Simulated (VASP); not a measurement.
## Zr (Zirconium): pressure against volume scale, fitted and tested on a withheld row

System: Zr (Zirconium), 2 Zr in the cell, space group P6_3/mmc. From the study “Zr (Zirconium) with PBE + D3(BJ): from relaxation to properties”.

Method: PBE with D3(BJ); plane waves and PAW (Zr_sv) (VASP 6.6.1). Settings shared by all rows: PAW datasets (Zr_sv), PAW release PBE 64, 7×7×4 k-mesh, ENCUT 400 eV, ISMEAR 1, SIGMA 0.2 eV. The k-sampling is coarse for a metal, so the Fermi level, pressures and the shape of the cell carry errors. All values are for a static lattice at zero temperature.

Computed values, one withheld:

| volume scale | pressure (GPa) |
| --- | --- |
| 0.94 | 6.74 |
| 0.96 | ? |
| 0.98 | 2.06 |
| 1 | 0.01 |
| 1.02 | -1.88 |
| 1.04 | -3.58 |
| 1.06 | -5.19 |

Q: What pressure should the row at volume scale = 0.96 hold? Fit a suitable law to the other rows.

**Law.** The bulk modulus is B = −dP/d ln V, and it changes with volume, so the pressure is fitted as a parabola in u = ln(V/1). In symbols, P = c0 + c1 u + c2 u², with pressure in GPa.

**Fit.** Least squares on 6 rows gives c0 = 0.01107, c1 = -98.5637 and c2 = 163.601.

| volume scale | u | computed | fit | computed − fit |
| --- | --- | --- | --- | --- |
| 0.94 | -0.061875 | 6.74 | 6.736 | 0.004 |
| 0.98 | -0.020203 | 2.06 | 2.069 | -0.009 |
| 1 | 0 | 0.01 | 0.011 | -0.001 |
| 1.02 | 0.019803 | -1.88 | -1.877 | -0.003 |
| 1.04 | 0.039221 | -3.58 | -3.603 | 0.023 |
| 1.06 | 0.058269 | -5.19 | -5.177 | -0.013 |

At V = 1, where u = 0, the slope gives B = −dP/d ln V = 98.6 GPa. The fit crosses zero pressure at u = 1.1e-4, V = 1.

Shape and fractional positions are held, so this modulus can lie above that of a cell free to relax.

**Prediction.** At volume scale = 0.96, u = -0.040822, so the law predicts 4.307 GPa. The computed value is 4.30 GPa, within one unit of its last digit of the prediction. The row lies between fitted rows, so this is an interpolation. The miss is of the size of the rounding of the printed values.

Wall times in the study that this comes from, which may hold more runs than are used here (VASP, SCF, PBE+D3(BJ), Zr, 2 atoms, k-mesh 7×7×4, cutoff 400 eV): 5 runs, 6 to 10 s each, on 2 MPI ranks of AMD EPYC 7R43 (Zen 3), shared host.

[Hosts, paths, dates, database ids (printed as entryN), source tags and the programs' standing remarks are cut or masked in the printed files.]

[A measured line is paired with the nearest computed mode of its activity, which favours agreement.]

[In band tables of VASP the shares of atoms and orbitals are scaled to a sum of 1 inside the atoms' spheres.]
